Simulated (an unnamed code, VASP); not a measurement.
# ZnO (P6_3mc): VASP beside the unnamed code

One calculation is typed for both programs; each brings its own data sets. How far apart do they land? The cell is taken from a series of runs on this material, whose earlier steps may have relaxed, scaled, displaced or heated it; both programs get it as it stands.

Program: the unnamed code. Level of theory: plane waves, with VASP 6.6.1 beside it; PBE0 form with 35 % exact exchange. Results are calculated unless marked as measured.

### 1. The structure

Symmetry: P6_3mc, No. 186, hexagonal system. Conventional cell: a = 3.230 Å, b = 3.230 Å, c = 5.214 Å, α = 90.00°, β = 90.00°, γ = 120.00°. Nearest to Zn lie 4 O at 1.97 to 1.98 Å. Nearest to O lie 4 Zn at 1.97 to 1.98 Å. Farther neighbours and most contacts between anions are not listed.

### 2. The unnamed code: single point, PBE0 form with 35 % exact exchange

The unnamed code runs on its default PAW (the set named soft_2) files.

With cell and atoms fixed, the geometry can't cause a difference; cores, projectors, grids and the points listed under the comparison can.

The input, input.yaml:

```yaml
crystal:
  lattice:
    - [-4.845691425, 2.79766125, 5.21404405]
    - [4.845691425, -2.79766125, 5.21404405]
    - [1.615230475, 2.79766125, -5.21404405]
  atoms:
    - { symbol: Zn, position: [0.416988, 0.083655, -2.775557561563e-17] }
    - { symbol: Zn, position: [0.416988, 0.583655, 0.5] }
    - { symbol: Zn, position: [0.916988, 0.083655, 0.5] }
    - { symbol: Zn, position: [0.916988, 0.583655, 8.326672684689e-17] }
    - { symbol: Zn, position: [0.333655, 0.166988, 0.5] }
    - { symbol: Zn, position: [0.333655, 0.666988, 2.775557561563e-17] }
    - { symbol: Zn, position: [0.833655, 0.166988, 2.22044604925e-16] }
    - { symbol: Zn, position: [0.833655, 0.666988, 0.5] }
    - { symbol: O, position: [0.1065, 0.273167, 0.5] }
    - { symbol: O, position: [0.1065, 0.773167, 0.0] }
    - { symbol: O, position: [0.6065, 0.273167, -5.551115123126e-17] }
    - { symbol: O, position: [0.6065, 0.773167, 0.5] }
    - { symbol: O, position: [0.023167, 0.3565, -2.775557561563e-17] }
    - { symbol: O, position: [0.023167, 0.8565, 0.5] }
    - { symbol: O, position: [0.523167, 0.3565, 0.5] }
    - { symbol: O, position: [0.523167, 0.8565, -1.387778780781e-16] }
basis:
  ecutwfc: 420.0
  ecutrho_ratio: 4
  xc_grid: 2
  fft_grid_basis: typed
  precision: f64
kpoints:
  mp_grid: { grid: [2, 2, 2] }
  band_path: { path: [VBM, CBM], npoints: 1 }
hamiltonian:
  xc: { preset: pbe0, exx: 0.35 }
  pseudopotentials: { kind: paw }
scf:
  max_iter: 100
  occupations: { method: fixed }
output:
  forces: true
checkpoint:
  write: "../host.hyb.run"
  compress: false
  write_wavefunctions: true
  write_every: 100000
```

On the command line:

```console
$ dft run input.yaml --threads 32 --pin off --max-ram 131891MiB --backend cuda --events-out ev --progress --plain --runs-dir out
```

Numbers of over 12 decimals in the logs are rounded to 6 here.

The log of the run:

```text
Engine: dft, aarch64-unknown-linux-gnu
Pseudopotentials: kind: paw
Pseudopotential: Zn, paw, valence charge 12, recommended cutoff 420 eV (normal), Zn.paw
Pseudopotential: O, paw, valence charge 6, recommended cutoff 420 eV (normal), O.paw
Functional definition: unnamed
  parameter a_1 = 0.35
  exchange = (1 - a_1)*pbe_x + a_1*exact_x
  correlation = pbe_c
davidson cushion auto → on  (no smearing: the cushion is to keep the highest requested band from converging to the state above it; pin scf.eigensolver.cushion to override)
device memory: the entry about to start is reckoned to put 6.9 GiB on a device that reports 183.5 GiB free
GPU FFT provider: cuFFT
GPU libraries: cuBLAS 13.8.1, cuFFT 12.4.0, cuSOLVER 12.3.2
Crystal: 16 atoms, lattice volume = 188.493 Å³
Basis set: ecut = 420 eV, 3705 PW (Γ), exchange–correlation on 108×108×90 points (8 copies of the dense FFT grid, shifted against one another)
Bands: 88, of which v1, the nominal top of the filled ones, is band 72 counted from 1 (71 counted from 0)
Symmetry: 16 space group operations
Space group: P63mc (ITA 186), of the structure as read, at distance tolerance 5.7e-5 Å
k-points: 5 of 8
Non-local potential: Zn, projectors of the file, l = 0: 2, l = 1: 2, l = 2: 3, l = 3: 1
Non-local potential: O, projectors of the file, l = 0: 2, l = 1: 2, l = 2: 1
PAW form: soft (Blöchl's): semilocal exchange-correlation on the pseudo side does not see the compensation charge
PAW frozen core: Zn, regenerated for the run's functional, and the local potential with it (the file was generated under x = pbe(κ = 0.804, μ = 0.219515), c = pbe(β = 0.066725))
PAW frozen core: O, regenerated for the run's functional, and the local potential with it (the file was generated under x = pbe(κ = 0.804, μ = 0.219515), c = pbe(β = 0.066725))
PAW one-centre angular grid: Zn, 590 points (default); XC on 64 Gauss nodes
PAW one-centre angular grid: O, 110 points (default); XC on 64 Gauss nodes
Initial density: superposition of atomic densities (neutral atoms: chi_scale 0, normalization atom), corrected by the library's trained network
Initial wavefunctions: pseudopotential atomic-orbital guess
GPU buffer pool allocated for 131220 grid points (all kernels)
GPU transforms: local potential and band sums: pruned to the plane-wave sphere, on 54×54×45
Functional: x = pbe(κ = 0.804, μ = 0.219515), c = pbe(β = 0.066725), warm-up for x = 0.65 pbe(κ = 0.804, μ = 0.219515) + 0.35 exact, c = pbe(β = 0.066725)
SCF iter   1: F=—  HF=-31094.527936 eV  |Δ(HF+E_count)|=         —  Δρ=3.22e-3  dr2=1.02e-2  Hψ=2151
preconditioner: auto → none  [insulator: Δε(μ)=0.834 eV  Ē_g=12.782 eV  n_scr=58 (ndim 8)  ℏωp=32.5 eV  f_vac=0.035]
SCF iter   2: F=—  HF=-31094.527551 eV  |Δ(HF+E_count)|=   3.85e-4  Δρ=1.51e-3  dr2=2.12e-3  Hψ=1716
iter 3 solved again at ethr=6.27e-8 eV; its pass at ethr=1.47e-6 eV (dr2=9.03e-5 eV) is discarded
SCF iter   3: F=—  HF=-31094.526443 eV  |Δ(HF+E_count)|=   1.11e-3  Δρ=3.57e-4  dr2=8.98e-5  Hψ=2394
SCF iter   4: F=-31094.526696 eV  HF=-31094.526660 eV  |Δ(HF+E_count)|=   2.17e-4  Δρ=1.49e-4  dr2=2.96e-5  Hψ=1196
SCF 1 stopped early in 4 iterations: F = -31094.526696 eV  dr2 = 2.96e-5
  greatest PAW one-centre occupation: 0.987 electrons in one spin orbital (limit 2), on the Zn atom at site 3 (counted from 0), in its partial waves of l = 2
device memory: the entry about to start is reckoned to put 7.7 GiB (of the 7.8 GiB reckoned in all, the device holds 0.1 GiB already) on a device that reports 183.4 GiB free
GPU FFT provider: cuFFT
GPU libraries: cuBLAS 13.8.1, cuFFT 12.4.0, cuSOLVER 12.3.2
Initial density: handed on by an earlier stage of this run
Initial wavefunctions: those handed on with the density
GPU buffer pool allocated for 131220 grid points (all kernels)
GPU transforms: local potential and band sums: pruned to the plane-wave sphere, on 54×54×45
Functional: x = 0.65 pbe(κ = 0.804, μ = 0.219515) + 0.35 exact, c = pbe(β = 0.066725)
Exchange kernel: α = 0.3500, full range, Wigner–Seitz truncation, v(0) = 4555.2901 eV·Å³, q-mesh 2×2×2, nearest image of the exchange supercell L = 12.27 Å, pair-density grid 36×40×36, without the augmentation charges, whose exchange is taken in its separable form by FFT convolution over the k-point mesh (the finest that the files' search goes to), smooth part of the exact exchange by density-matrix convolution in up
Frozen-core exchange: fock
SCF iter   1: F=—  HF=-31095.566655 eV  |Δ(HF+E_count)|=         —  Δρ=3.15e-2  dr2=1.01e0  Hψ=2868
preconditioner: auto → none  [insulator: Δε(μ)=4.327 eV  Ē_g=18.046 eV  n_scr=58 (ndim 8)  ℏωp=32.5 eV  f_vac=0.036]
SCF iter   2: F=—  HF=-31095.221763 eV  |Δ(HF+E_count)|=   3.45e-1  Δρ=5.09e-3  dr2=7.05e-2  Hψ=2253
SCF iter   3: F=—  HF=-31095.464015 eV  |Δ(HF+E_count)|=   2.42e-1  Δρ=8.41e-3  dr2=7.55e-2  Hψ=2197
SCF iter   4: F=—  HF=-31095.448979 eV  |Δ(HF+E_count)|=   1.50e-2  Δρ=2.83e-3  dr2=8.42e-3  Hψ=1810
SCF iter   5: F=—  HF=-31095.465439 eV  |Δ(HF+E_count)|=   1.65e-2  Δρ=2.11e-3  dr2=5.71e-3  Hψ=1814
SCF iter   6: F=—  HF=-31095.463449 eV  |Δ(HF+E_count)|=   1.99e-3  Δρ=5.09e-4  dr2=5.23e-4  Hψ=1802
SCF iter   7: F=-31095.463298 eV  HF=-31095.463299 eV  |Δ(HF+E_count)|=   1.50e-4  Δρ=6.00e-5  dr2=1.20e-4  Hψ=1187
SCF 2 stopped early in 7 iterations: F = -31095.463298 eV  dr2 = 1.20e-4
  Residual-converged pass: ⟨swp⟩=4.2  Hψ=1478  notcnv=0  max |occ|·‖R‖ = 6.0e-6 eV (tolerance 6.7e-6 eV)  dr2=1.20e-4  dr2_onsite=4.39e-7  max |Δocc| = 0.0e0
  greatest PAW one-centre occupation: 0.989 electrons in one spin orbital (limit 2), on the Zn atom at site 3 (counted from 0), in its partial waves of l = 2
hybrid outer 1: dexx = +3.181e-1 eV, tail = 1.58e-3 eV
GPU FFT provider: cuFFT
GPU libraries: cuBLAS 13.8.1, cuFFT 12.4.0, cuSOLVER 12.3.2
GPU buffer pool allocated for 131220 grid points (all kernels)
GPU transforms: local potential and band sums: pruned to the plane-wave sphere, on 54×54×45
Exchange kernel: α = 0.3500, full range, Wigner–Seitz truncation, v(0) = 4555.2901 eV·Å³, q-mesh 2×2×2, nearest image of the exchange supercell L = 12.27 Å, pair-density grid 36×40×36, without the augmentation charges, whose exchange is taken in its separable form by FFT convolution over the k-point mesh (the finest that the files' search goes to), smooth part of the exact exchange by density-matrix convolution in up
Frozen-core exchange: fock
SCF iter   1: F=—  HF=-31095.451262 eV  |Δ(HF+E_count)|=         —  Δρ=1.83e-4  dr2=5.53e-5  Hψ=1039
preconditioner: auto → none  [insulator: Δε(μ)=4.294 eV  Ē_g=17.734 eV  n_scr=58 (ndim 8)  ℏωp=32.5 eV  f_vac=0.049]
SCF iter   2: F=—  HF=-31095.451289 eV  |Δ(HF+E_count)|=   2.66e-5  Δρ=3.39e-5  dr2=7.30e-6  Hψ=1615
SCF iter   3: F=—  HF=-31095.451313 eV  |Δ(HF+E_count)|=   2.35e-5  Δρ=3.50e-5  dr2=1.57e-6  Hψ=1835
SCF iter   4: F=—  HF=-31095.451312 eV  |Δ(HF+E_count)|=   7.18e-7  Δρ=6.32e-6  dr2=1.36e-7  Hψ=1396
SCF iter   5: F=—  HF=-31095.451312 eV  |Δ(HF+E_count)|=   6.23e-7  Δρ=9.46e-6  dr2=9.60e-8  Hψ=1822
SCF iter   6: F=—  HF=-31095.451312 eV  |Δ(HF+E_count)|=   4.33e-8  Δρ=8.89e-7  dr2=3.61e-9  Hψ=1540
SCF iter   7: F=-31095.451312 eV  HF=-31095.451312 eV  |Δ(HF+E_count)|=   1.95e-8  Δρ=9.04e-7  dr2=8.60e-10 sched 1.00e-12)  Hψ=1518
SCF 3 converged in 7 iterations: F = -31095.451312 eV  dr2 = 8.60e-10
  Residual-converged pass: ⟨swp⟩=2.8  Hψ=914  notcnv=0  max |occ|·‖R‖ = 7.7e-7 eV (tolerance 7.9e-7 eV)  dr2=8.52e-10  dr2_onsite=2.44e-10  max |Δocc| = 0.0e0
hybrid outer 2: dexx = +2.635e-5 eV, tail = 9.45e-7 eV, Δε = 8.96e-3 eV (about 3.20e-4 eV left of the loop's levels), ΔF = 9.16e-4 eV/Å (tail 4.60e-4)
device memory: the entry about to start is reckoned to put 1.8 GiB on a device that reports 183.5 GiB free
NSCF: frozen V_eff on 46 k-points
device memory: the entry about to start is reckoned to put 1.8 GiB on a device that reports 183.5 GiB free
NSCF: frozen V_eff on 46 k-points
device memory: the entry about to start is reckoned to put 1.8 GiB on a device that reports 183.5 GiB free
NSCF: frozen V_eff on 46 k-points
device memory: the entry about to start is reckoned to put 1.6 GiB on a device that reports 183.5 GiB free
NSCF: frozen V_eff on 18 k-points
device memory: the entry about to start is reckoned to put 1.5 GiB on a device that reports 183.5 GiB free
NSCF: frozen V_eff on 4 k-points
device memory: the entry about to start is reckoned to put 1.5 GiB on a device that reports 183.5 GiB free
NSCF: frozen V_eff on 4 k-points
device memory: the entry about to start is reckoned to put 1.5 GiB on a device that reports 183.5 GiB free
NSCF: frozen V_eff on 4 k-points
device memory: the entry about to start is reckoned to put 1.5 GiB on a device that reports 183.5 GiB free
NSCF: frozen V_eff on 4 k-points
device memory: the entry about to start is reckoned to put 1.5 GiB on a device that reports 183.5 GiB free
NSCF: frozen V_eff on 4 k-points
device memory: the entry about to start is reckoned to put 1.5 GiB on a device that reports 183.5 GiB free
NSCF: frozen V_eff on 2 k-points
hybrid SCF converged: 2 outer / 14 inner (+4 warm-up), last move |dexx| = 2.64e-5 eV, tail = 9.45e-7 eV
Stability not checked: this state was not tested for a lower state beside it, because the functional holds exact exchange (a hybrid, or Hartree-Fock), whose exchange loop this test does not read (fock_operator; see scf.lower_state_search)
Free energy (F): -31095.451312 eV
Frozen-core exchange: fock
Harris-Foulkes:  -31095.451312 eV  (|F-HF|=5.38e-10)
Internal energy: -31095.451312 eV  (E = F + TS)
E sigma→0 (E₀):  -31095.451312 eV
Fermi energy:    4.995256 eV
--- Per-component energies (eV) ---
  E_band       = -222.072584
  E_kinetic    = 2457.370287
  E_local      = -16063.802703  (includes V_loc(G=0)·N_el)
  E_nonlocal   = 5377.463079
  E_hartree    = 6661.565983
  E_xc         = -1134.477392
  E_vxc        = -787.512037  (∫ρ·V_xc dr)
  E_exx        = -773.476270  (= α·E_x^exact, valence–valence)
  E_paw        = -15735.290070  (= ΣΔE_a)
  E_vpaw       = -2981.790736  (= ΣTr[D̂ρ^β])
  E_aug_tail   = 0.016655  (compensation charges beyond the density's cutoff)
  E_ewald      = -11890.876904
  E_core_change = 6.056022  (= ΣΔE_core)
  E_smearing   = -0.000000  (= −TS)
  E_closure    = 0.000001  (closes the sum)
  Σ components = -31095.451312   (vs F -31095.451312, Δ=-3.64e-12)
--- Forces (eV/Å), atoms counted from 1 ---
  atom   1  Zn    -0.00029840     0.00017228    -0.01474622
  atom   2  Zn    -0.00029840     0.00017228    -0.01474622
  atom   3  Zn    -0.00029840     0.00017228    -0.01474622
  atom   4  Zn    -0.00029840     0.00017228    -0.01474622
  atom   5  Zn     0.00029840    -0.00017228    -0.01474622
  atom   6  Zn     0.00029840    -0.00017228    -0.01474622
  [... 10 more lines of this table ...]
  max |Σ_I F_I| component: 5.88e-4 eV/Å
--- Band table (eV; the first three rows and the last of 5) ---
  k-point 0: bands = ["-15.1141", "-14.3775", "-14.3423", "-14.2499", "-14.2499", "-14.2499", "-14.2499", "-14.1418", "-2.2271", "-2.2271", "-2.2271", "-2.2271", "-2.2143", "-2.1808", "-2.1806", "-2.1
  k-point 1: bands = ["-14.4996", "-14.4996", "-14.4996", "-14.4996", "-14.3889", "-14.3889", "-14.1364", "-14.1364", "-2.2378", "-2.2378", "-2.2378", "-2.2378", "-2.1439", "-2.1439", "-1.8952", "-1.8
  k-point 2: bands = ["-14.7030", "-14.7030", "-14.3474", "-14.3474", "-14.2962", "-14.2962", "-14.1685", "-14.1685", "-2.2682", "-2.2682", "-2.1018", "-2.1018", "-2.0857", "-2.0857", "-1.9915", "-1.9
  k-point 4: bands = ["-14.7377", "-14.7377", "-14.3777", "-14.3777", "-14.2501", "-14.2501", "-14.1420", "-14.1420", "-2.2269", "-2.2269", "-2.2142", "-2.2142", "-2.1560", "-2.1560", "-2.1079", "-2.1
  guard bands above this table: 8 of the run's 88 bands. The solve was not asked for them (output.publish_guard_bands: true or output.eigenvalues: true publishes all)
```

It took 89 s on 1 × NVIDIA GB200 with 32 threads of Arm Neoverse V2, shared host; peak memory 2 GiB.

Reading the cycles: dr2 is the Hartree energy of the density residual (eV), the measure of convergence; HF is the Harris–Foulkes estimate of the energy, which meets the free energy F at convergence.

(Continued in part 2 of 2.)

[Lines on the potential files, build, host, timing and source positions are cut from VASP's logs without a mark.]

[Logs are printed without paths, hosts, clocks, repeated set-up lines and the standing remarks that a program may print on its own settings, such as how far it seeks lower states.]

[Hosts, paths, dates, database ids (printed as entryN), source tags and the programs' standing remarks are cut or masked in the printed files.]

[VASP runs that did not converge can be left out without a line of their own.]
